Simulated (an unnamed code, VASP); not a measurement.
One calculation of TiRh, two programs

INCAR

```
SYSTEM = TiRh
PREC = Accurate ; ENCUT = 520
EDIFF = 1E-6 ; ISMEAR = 0
SIGMA = 0.15 ; LREAL = .FALSE.
LASPH = .TRUE. ; NELM = 100
ALGO = Fast ; ISIF = 2
LWAVE = .FALSE. ; LCHARG = .TRUE.
GGA = PS ; LELF = .TRUE.
LVHAR = .TRUE. ; NBANDS = 20
```

KPOINTS

```
regular mesh
0
G
  18 18 18
  0 0 0
```

Contents of POSCAR:

```
TiRh
1.0
    3.1152020000      0.0000000000      0.0000000000
    0.0000000000      3.1152020000      0.0000000000
    0.0000000000      0.0000000000      3.1152020000
Ti Rh
1 1
Direct
    0.5000000000      0.5000000000      0.5000000000
    0.0000000000      0.0000000000      0.0000000000
```

Input for the unnamed code:

```yaml
crystal:
  lattice:
    - [3.115202, 0.0, 0.0]
    - [0.0, 3.115202, 0.0]
    - [0.0, 0.0, 3.115202]
  atoms:
    - { symbol: Ti, position: [0.5, 0.5, 0.5] }
    - { symbol: Rh, position: [0.0, 0.0, 0.0] }
basis:
  ecutwfc: 420
kpoints:
  mp_grid: { grid: [18, 18, 18] }
hamiltonian:
  xc: pbesol
scf:
  occupations: { method: gaussian, width: 0.15 }
output:
  forces: true
  stress: true
  eigenvalues: true
```

The cell comes from a database or a generator and needn't be the stable form of this composition.

Alike in both runs: task single point; functional PBEsol; k mesh 18 × 18 × 18; occupations gaussian, width 0.15 eV; no spin polarisation.

|  | VASP | unnamed code |
| --- | --- | --- |
| version | VASP 6.6.1 | unnamed code |
| potentials or method | VASP PAW PBE potentials, release 64 (Ti_sv, Rh_pv) | scalar-relativistic, plane waves, PAW |
| plane-wave cutoff (eV) | 520 | 420 |
| valence electrons in the cell | 27 | 29 |

```csv
,VASP,unnamed code,unnamed code less VASP
gap on the k mesh at the Fermi level (eV),none,none,-
pressure (GPa),-8.1,-8.0,+0.05
```

A gap of «none» marks a metal or a gap that the smearing closes. The two sets of potentials don't hold the same shells in valence.

Caveats: the PAW data sets were made with another functional, which shifts forces and pressure a little (VASP).

Run times:

|  | unnamed code | VASP |
| --- | --- | --- |
| wall time | 6 s | not given |
| run on | 1 thread | 1 core |
| processor | not recorded | AMD EPYC 7R43 (Zen 3) |
| launch command | `dft run input.yaml --threads 1 --pin off --max-ram 1228MiB --backend cpu --events-out ev --progress --plain --runs-dir out` | `mpirun -np 1 vasp_std > vasp.out` |

Each time is that of a single run on a shared host, so it is rough. A time includes anything else that the run computed. The unnamed code was a development build. These times show the scale of the cost.
